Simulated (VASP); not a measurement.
# CaAlSiH (P3m1) in VASP: further runs, part 2 of 2

VASP 6.6.1. The steps go on from the part before.

### 3 Single point, PBEsol (film at in-plane strain +0.02)

File INCAR:

```
  PREC = Accurate
  ENCUT = 500
  EDIFF = 1E-6
  ISMEAR = 0
  SIGMA = 0.01
  LREAL = False
  LASPH = True
  NELM = 120
  ALGO = Normal
  ISIF = 2
  LWAVE = False
  LCHARG = False
  GGA = PS
  NBANDS = 17
  GGA_COMPAT = False
```

File KPOINTS:

```
regular mesh
0
Gamma
  10 10 8
```

File POSCAR:

```
CaAlSiH
1.0
    4.2066440600      0.0000000000      0.0000000000
   -2.1033220300      3.6430606207      0.0000000000
    0.0000000000      0.0000000000      4.4493243574
Ca Al Si H
1 1 1 1
Direct
    0.0000000000      0.0000000000      1.0073995332
    0.6666666667      0.3333333333      0.4692775482
    0.3333333333      0.6666666667      0.5598443628
    0.6666666667      0.3333333333      0.0701785558
```

Potentials or basis: VASP PAW PBE potentials, release 64 (Ca_sv, Al, Si, H).

Launch:

```console
$ cat potpaw_PBE.64/Ca_sv/POTCAR potpaw_PBE.64/Al/POTCAR potpaw_PBE.64/Si/POTCAR potpaw_PBE.64/H/POTCAR > POTCAR
$ mpirun -np 1 vasp_std > vasp.out
```

OUTCAR:

```text
PREC = Accurate
   ENCUT = 500
   EDIFF = 1E-6
   ISMEAR = 0
   LREAL = False
   LASPH = True
   NELM = 120
   ISIF = 2
   GGA = PS

 ion  position               nearest neighbor table
   1  0.000  0.000  0.007-   3 3.14   3 3.14   3 3.14   2 3.18   2 3.18   2 3.18
   2  0.667  0.333  0.469-   4 1.78   3 2.46   3 2.46   3 2.46   1 3.18   1 3.18   1 3.18
   3  0.333  0.667  0.560-   2 2.46   2 2.46   2 2.46   1 3.14   1 3.14   1 3.14
   4  0.667  0.333  0.070-   2 1.78

  LATTYP: Found a hexagonal cell.
 ALAT       =     4.2066440600
 C/A-ratio  =     1.0576897627

  Lattice vectors:

 A1 = (   4.2066440600,   0.0000000000,   0.0000000000)
 A2 = (  -2.1033220300,   3.6430606207,   0.0000000000)
 A3 = (   0.0000000000,   0.0000000000,   4.4493243574)

Analysis of symmetry for initial positions (statically):
=====================================================================
 Subroutine PRICEL returns:
 Original cell was already a primitive cell.

 Routine SETGRP: Setting up the symmetry group for a
 hexagonal supercell.

 Subroutine GETGRP returns: Found  6 space group operations
 (whereof  6 operations were pure point group operations)
 out of a pool of 24 trial point group operations.

The static configuration has the point symmetry C_3v.

Analysis of symmetry for dynamics (positions and initial velocities):
=====================================================================
 Subroutine PRICEL returns:
 Original cell was already a primitive cell.

 Routine SETGRP: Setting up the symmetry group for a
 hexagonal supercell.

 Subroutine GETGRP returns: Found  6 space group operations
 (whereof  6 operations were pure point group operations)
 out of a pool of 24 trial point group operations.

The dynamic configuration has the point symmetry C_3v.

 Subroutine INISYM returns: Found  6 space group operations
 (whereof  6 operations are pure point group operations),
 and found     1 'primitive' translations

----------------------------------------------------------------------------------------

                                     Primitive cell

  volume of cell :      68.1862

  direct lattice vectors                    reciprocal lattice vectors
     4.206644060  0.000000000  0.000000000     0.237719186  0.137247236  0.000000000
    -2.103322030  3.643060621  0.000000000     0.000000000  0.274494472  0.000000000
     0.000000000  0.000000000  4.449324357     0.000000000  0.000000000  0.224753225

  length of vectors
     4.206644060  4.206644060  4.449324357     0.274494472  0.274494472  0.224753225

  position of ions in fractional coordinates (direct lattice)
     0.000000000  0.000000000  0.007399533
     0.666666667  0.333333333  0.469277548
     0.333333333  0.666666667  0.559844363
     0.666666667  0.333333333  0.070178556

  ion indices of the primitive-cell ions
   primitive index   ion index
                 1           1
                 2           2
                 3           3
                 4           4

----------------------------------------------------------------------------------------

 KPOINTS: regular mesh

[... 23 lines left out ...]
            Coordinates               Weight
  0.000000  0.000000  0.000000      1.000000
  0.100000 -0.000000  0.000000      6.000000
  0.200000 -0.000000  0.000000      6.000000
  0.300000  0.000000  0.000000      6.000000
  0.400000  0.000000  0.000000      6.000000
  0.500000  0.000000  0.000000      3.000000
[... 16 lines left out ...]
  0.000000  0.400000  0.125000      6.000000
  0.500000  0.000000  0.125000      6.000000
 [... further k-points ...]
   k-points           NKPTS =     94   k-points in BZ     NKDIM =     94   number of bands    NBANDS=     17
   number of dos      NEDOS =    301   number of ions     NIONS =      4
   total plane-waves  NPLWV =  32768
   dimension x,y,z NGX =    32 NGY =   32 NGZ =   32
   dimension x,y,z NGXF=    64 NGYF=   64 NGZF=   64
   ions per type =               1   1   1   1
   NGX,Y,Z   is equivalent  to a cutoff of  12.65, 12.65, 11.96 a.u.
   NGXF,Y,Z  is equivalent  to a cutoff of  25.29, 25.29, 23.91 a.u.
 SYSTEM =  unknown system
   PREC   = accura    normal or accurate (medium, high low for compatibility)
   ISTART =      0    job   : 0-new  1-cont  2-samecut
   ICHARG =      2    charge: 1-file 2-atom 10-const
   ISPIN  =      1    spin polarized calculation?
   LNONCOLLINEAR =      F non collinear calculations
   LSORBIT =      F    spin-orbit coupling
   LASPH  =      T    aspherical Exc in radial PAW
   ENCUT  =  500.0 eV  36.75 Ry    6.06 a.u.   7.67  7.67  8.11*2*pi/ulx,y,z
   NELM   =    120;   NELMIN=  2; NELMDL= -5     # of ELM steps
   EDIFF  = 0.1E-05   stopping-criterion for ELM
   LREAL  =      F    real-space projection
   EDIFFG = 0.1E-04   stopping-criterion for IOM
   NSW    =      0    number of steps for IOM
   IBRION =     -1    ionic relax: 0-MD 1-quasi-New 2-CG
   NFREE  =      0    steps in history (QN), initial steepest desc. (CG)
   ISIF   =      2    stress and relaxation
   ISYM   =      2    0-nonsym 1-usesym 2-fastsym
   POTIM  = 0.5000    time-step for ionic-motion
   TEBEG  =    0.0;   TEEND  =   0.0 temperature during run
   PSTRESS=    0.0 pullay stress
   NELECT =      18.0000    total number of electrons
   NUPDOWN=      -1.0000    fix difference up-down
   EMIN   =  10.00;   EMAX   =-10.00  energy-range for DOS
   EFERMI =   0.00;   METHOD = LEGACY
   ISMEAR =     0;   SIGMA  =   0.01  broadening in eV -4-tet -1-fermi 0-gaus
   EFERMI_NEDOS =   21; number of points for ismear=-14 and -15
   IALGO  =     38    algorithm
   IMIX   =      4    mixing-type and parameters
     AMIX     =   0.40;   BMIX     =  1.00
     AMIX_MAG =   1.60;   BMIX_MAG =  1.00
  volume/ion in A,a.u.               =      17.05       115.04
  Fermi-wavevector in a.u.,A,eV,Ry     =   1.050188  1.984567 15.005786  1.102894
  Thomas-Fermi vector in A             =   2.185181
   LORBIT       =      0    0 simple, 1 ext, 2 COOP (PROOUT), +10 PAW based schemes
   GGA     = PS    functional components
   LHFCALC =     F    Hartree Fock is set to
   AEXX    =    0.0000 exact exchange contribution
   IVDW    =     0    specifies the selected vdW correction
   LEPSILON=     F    determine dielectric tensor
   LRPA    =     F    only Hartree local field effects (RPA)
 non-spin polarized calculation
 Gauss-broadening in eV      SIGMA  =   0.01
  energy-cutoff  :      500.00
  volume of cell :       68.19
 maximum number of plane-waves:      1768
 NGX is ok and might be reduce to    32
   NGX = 15   NGY = 15   NGZ = 17

 number of electron      17.9999997 magnetization

 Free energy of the ion-electron system (eV)
  ---------------------------------------------------
  ext. energy  EPLUGINS =         0.00000000
  ---------------------------------------------------
  free energy    TOTEN  =       -16.90003682 eV

  energy without entropy =      -16.90003682  energy(sigma->0) =      -16.90003682

 E-fermi :   5.2701     XC(G=0):  -9.6307

 val. band max:        5.2408989199   @ k =   0.0000   0.0000   0.5000
 cond. band min:       5.3021442601   @ k =   0.5000   0.0000   0.2500
 fundamental gap:      0.0612453402
 Fermi energy:         5.2701266997

 k-point     1 :       0.0000    0.0000    0.0000
  band No.  band energies     occupation
      1     -35.7819      2.00000
      2     -16.9432      2.00000
      3     -16.8485      2.00000
      4     -16.8485      2.00000
      5      -4.9968      2.00000
      6       0.8396      2.00000
[... 457 lines left out ...]
      4     -16.8640      2.00000
      5      -2.9728      2.00000
      6      -1.7585      2.00000
[... 9 lines left out ...]
     16      11.2945      0.00000
     17      11.7752      0.00000

 [... further k-points ...]

------------------------ aborting loop because EDIFF is reached ----------------------------------------

  FORCE on cell =-STRESS in cart. coord.  units (eV):
  Direction    XX          YY          ZZ          XY          YZ          ZX
  --------------------------------------------------------------------------------------
  -------------------------------------------------------------------------------------
  Total       -1.3819409     -1.3819409      0.0318950     -0.0000000      0.0000000      0.0000000
  in kB      -32.4716100    -32.4716100      0.7494395     -0.0000000      0.0000000      0.0000000
  external PRESSURE =     -21.3979268 kB  Pullay stress =       0.0000000 kB

 VOLUME and BASIS-vectors are now :
 -----------------------------------------------------------------------------
  energy-cutoff  :      500.00
  volume of cell :       68.19
      direct lattice vectors                 reciprocal lattice vectors
     4.206644060  0.000000000  0.000000000     0.237719186  0.137247236  0.000000000
    -2.103322030  3.643060621  0.000000000     0.000000000  0.274494472  0.000000000
     0.000000000  0.000000000  4.449324357     0.000000000  0.000000000  0.224753225

 POSITION                                       TOTAL-FORCE (eV/Angst)
 -----------------------------------------------------------------------------------
      0.00000      0.00000      0.03292        -0.000000      0.000000      0.000672
      2.10332      1.21435      2.08797        -0.000000      0.000000      0.002131
     -0.00000      2.42871      2.49093         0.000000      0.000000     -0.001934
      2.10332      1.21435      0.31225         0.000000     -0.000000     -0.000869
 -----------------------------------------------------------------------------------
    total drift:                               -0.000000      0.000000      0.000580

  FREE ENERGIE OF THE ION-ELECTRON SYSTEM (eV)
  ---------------------------------------------------
  free  energy   TOTEN  =       -16.9000368204 eV

  energy  without entropy=      -16.9000368176  energy(sigma->0) =      -16.90003682
```

OSZICAR:

```text
N       E                     dE             d eps       ncg     rms          rms(c)
DAV:   1     0.860797236728E+02    0.86080E+02   -0.77558E+03  3196   0.915E+02
DAV:   2    -0.139631144888E+02   -0.10004E+03   -0.97341E+02  3883   0.221E+02
DAV:   3    -0.171846574190E+02   -0.32215E+01   -0.31996E+01  5017   0.361E+01
DAV:   4    -0.172959568298E+02   -0.11130E+00   -0.11119E+00  4344   0.553E+00
DAV:   5    -0.172978879944E+02   -0.19312E-02   -0.19309E-02  5004   0.743E-01    0.573E+00
DAV:   6    -0.169887116109E+02    0.30918E+00   -0.25504E-01  4115   0.264E+00    0.323E+00
DAV:   7    -0.169005124014E+02    0.88199E-01   -0.30379E-01  4121   0.300E+00    0.601E-01
DAV:   8    -0.168999337719E+02    0.57863E-03   -0.40218E-02  3948   0.102E+00    0.184E-01
DAV:   9    -0.168999989642E+02   -0.65192E-04   -0.13768E-03  4155   0.231E-01    0.863E-02
DAV:  10    -0.169000380234E+02   -0.39059E-04   -0.26192E-04  4307   0.788E-02    0.206E-02
DAV:  11    -0.169000370990E+02    0.92442E-06   -0.21454E-05  4100   0.289E-02    0.812E-03
DAV:  12    -0.169000368204E+02    0.27854E-06   -0.88531E-06  3839   0.136E-02
   1 F= -.16900037E+02 E0= -.16900037E+02  d E =-.286932E-08
```

stdout:

```text
POSCAR found type information on POSCAR CaAlSiH
 POSCAR found :  4 types and       4 ions
 scaLAPACK will be used
 -----------------------------------------------------------------------------
|                                                                             |
|                                                                             |
|     You enforced a specific xc type in the INCAR file but a different       |
|     I HOPE YOU KNOW WHAT YOU ARE DOING!                                     |
|                                                                             |
 -----------------------------------------------------------------------------

 LDA part: xc-table for (Slater+PW92), standard interpolation
 POSCAR, INCAR and KPOINTS ok, starting setup
 FFT: planning ... GRIDC
 FFT: planning ... GRID_SOFT
 FFT: planning ... GRID
 WAVECAR not read
 entering main loop
```

It took 1.7 min on 1 thread of Intel Xeon (Emerald Rapids), shared host; peak memory 0.26 GiB.

What came out:

- Free energy: -16.9000 eV
- Pressure: -2.1 GPa
- Band gap on the k mesh: 0.06 eV (least direct gap 0.92 eV)

Forces in eV/Å, atoms in the order of the input:
```
Ca   0.000  0.000  0.001
Al   0.000  0.000  0.002
Si   0.000  0.000 -0.002
H    0.000  0.000 -0.001
```

Stress tensor (GPa, compression positive):
```
-3.25  0.00  0.00
 0.00 -3.25  0.00
 0.00  0.00  0.07
```

Caveat: the cell differs from its parent crystal (film at in-plane strain +0.02); the PAW data sets were made with another functional, which shifts forces and pressure a little.

### 4 Single point, PBEsol (in-plane strain +0.02)

File INCAR:

```
  ALGO = Normal
  EDIFF = 1E-6
  ENCUT = 500
  GGA = PS
  GGA_COMPAT = False
  ISIF = 2
  ISMEAR = 0
  LASPH = True
  LCHARG = False
  LREAL = False
  LWAVE = False
  NBANDS = 17
  NELM = 120
  PREC = Accurate
  SIGMA = 0.01
```

File KPOINTS:

```
k-points
0
Gamma
  10 10 8
```

File POSCAR:

```
CaAlSiH
1.0
    4.2066440600      0.0000000000      0.0000000000
   -2.1033220300      3.6430606207      0.0000000000
    0.0000000000      0.0000000000      4.4952852572
Ca Al Si H
1 1 1 1
Direct
    0.0000000000      0.0000000000      1.0046617870
    0.6666666667      0.3333333333      0.4623185247
    0.3333333333      0.6666666667      0.5654961178
    0.6666666667      0.3333333333      0.0742235705
```

Launch:

```console
$ cat potpaw_PBE.64/Ca_sv/POTCAR potpaw_PBE.64/Al/POTCAR potpaw_PBE.64/Si/POTCAR potpaw_PBE.64/H/POTCAR > POTCAR
$ mpirun -np 1 vasp_std > vasp.out
```

Wall time 90 s (1 thread of Intel Xeon (Emerald Rapids), shared host); peak memory 0.27 GiB.

The run converged. Its results:

- Free energy: -16.8969 eV
- Pressure: -2.3 GPa
- Largest force: 0.164 eV/Å
- Band gap on the k mesh: 0.16 eV (least direct gap 1.02 eV)

Forces on the atoms (eV/Å):
```
Ca   0.000  0.000 -0.003
Al   0.000  0.000  0.164
Si   0.000  0.000 -0.065
H    0.000  0.000 -0.095
```

Stress tensor (GPa, compression positive):
```
-3.59  0.00  0.00
 0.00 -3.59  0.00
 0.00  0.00  0.23
```

Levels at points of the mesh, in eV from the valence-band top:
```
           k point  band 5  band 6  band 7  band 8  band 9  band 10  band 11  band 12  band 13  band 14
(0.00, 0.00, 0.00)  -10.12   -4.45   -1.74   -1.29   -1.29     1.03     2.21     2.21     3.33     3.33
(0.50, 0.00, 0.00)   -8.13   -6.99   -3.17   -2.17   -0.89     0.21     1.96     2.46     2.47     4.01
(0.00, 0.00, 0.50)   -9.31   -6.66   -0.73   -0.73    0.00     1.02     1.02     1.78     1.97     1.97
(0.50, 0.00, 0.50)   -7.87   -6.09   -4.96   -2.34   -2.31     0.76     2.78     3.67     4.16     4.23
```

Caveat: the cell differs from its parent crystal (in-plane strain +0.02); the PAW data sets were made with another functional, which shifts forces and pressure a little.
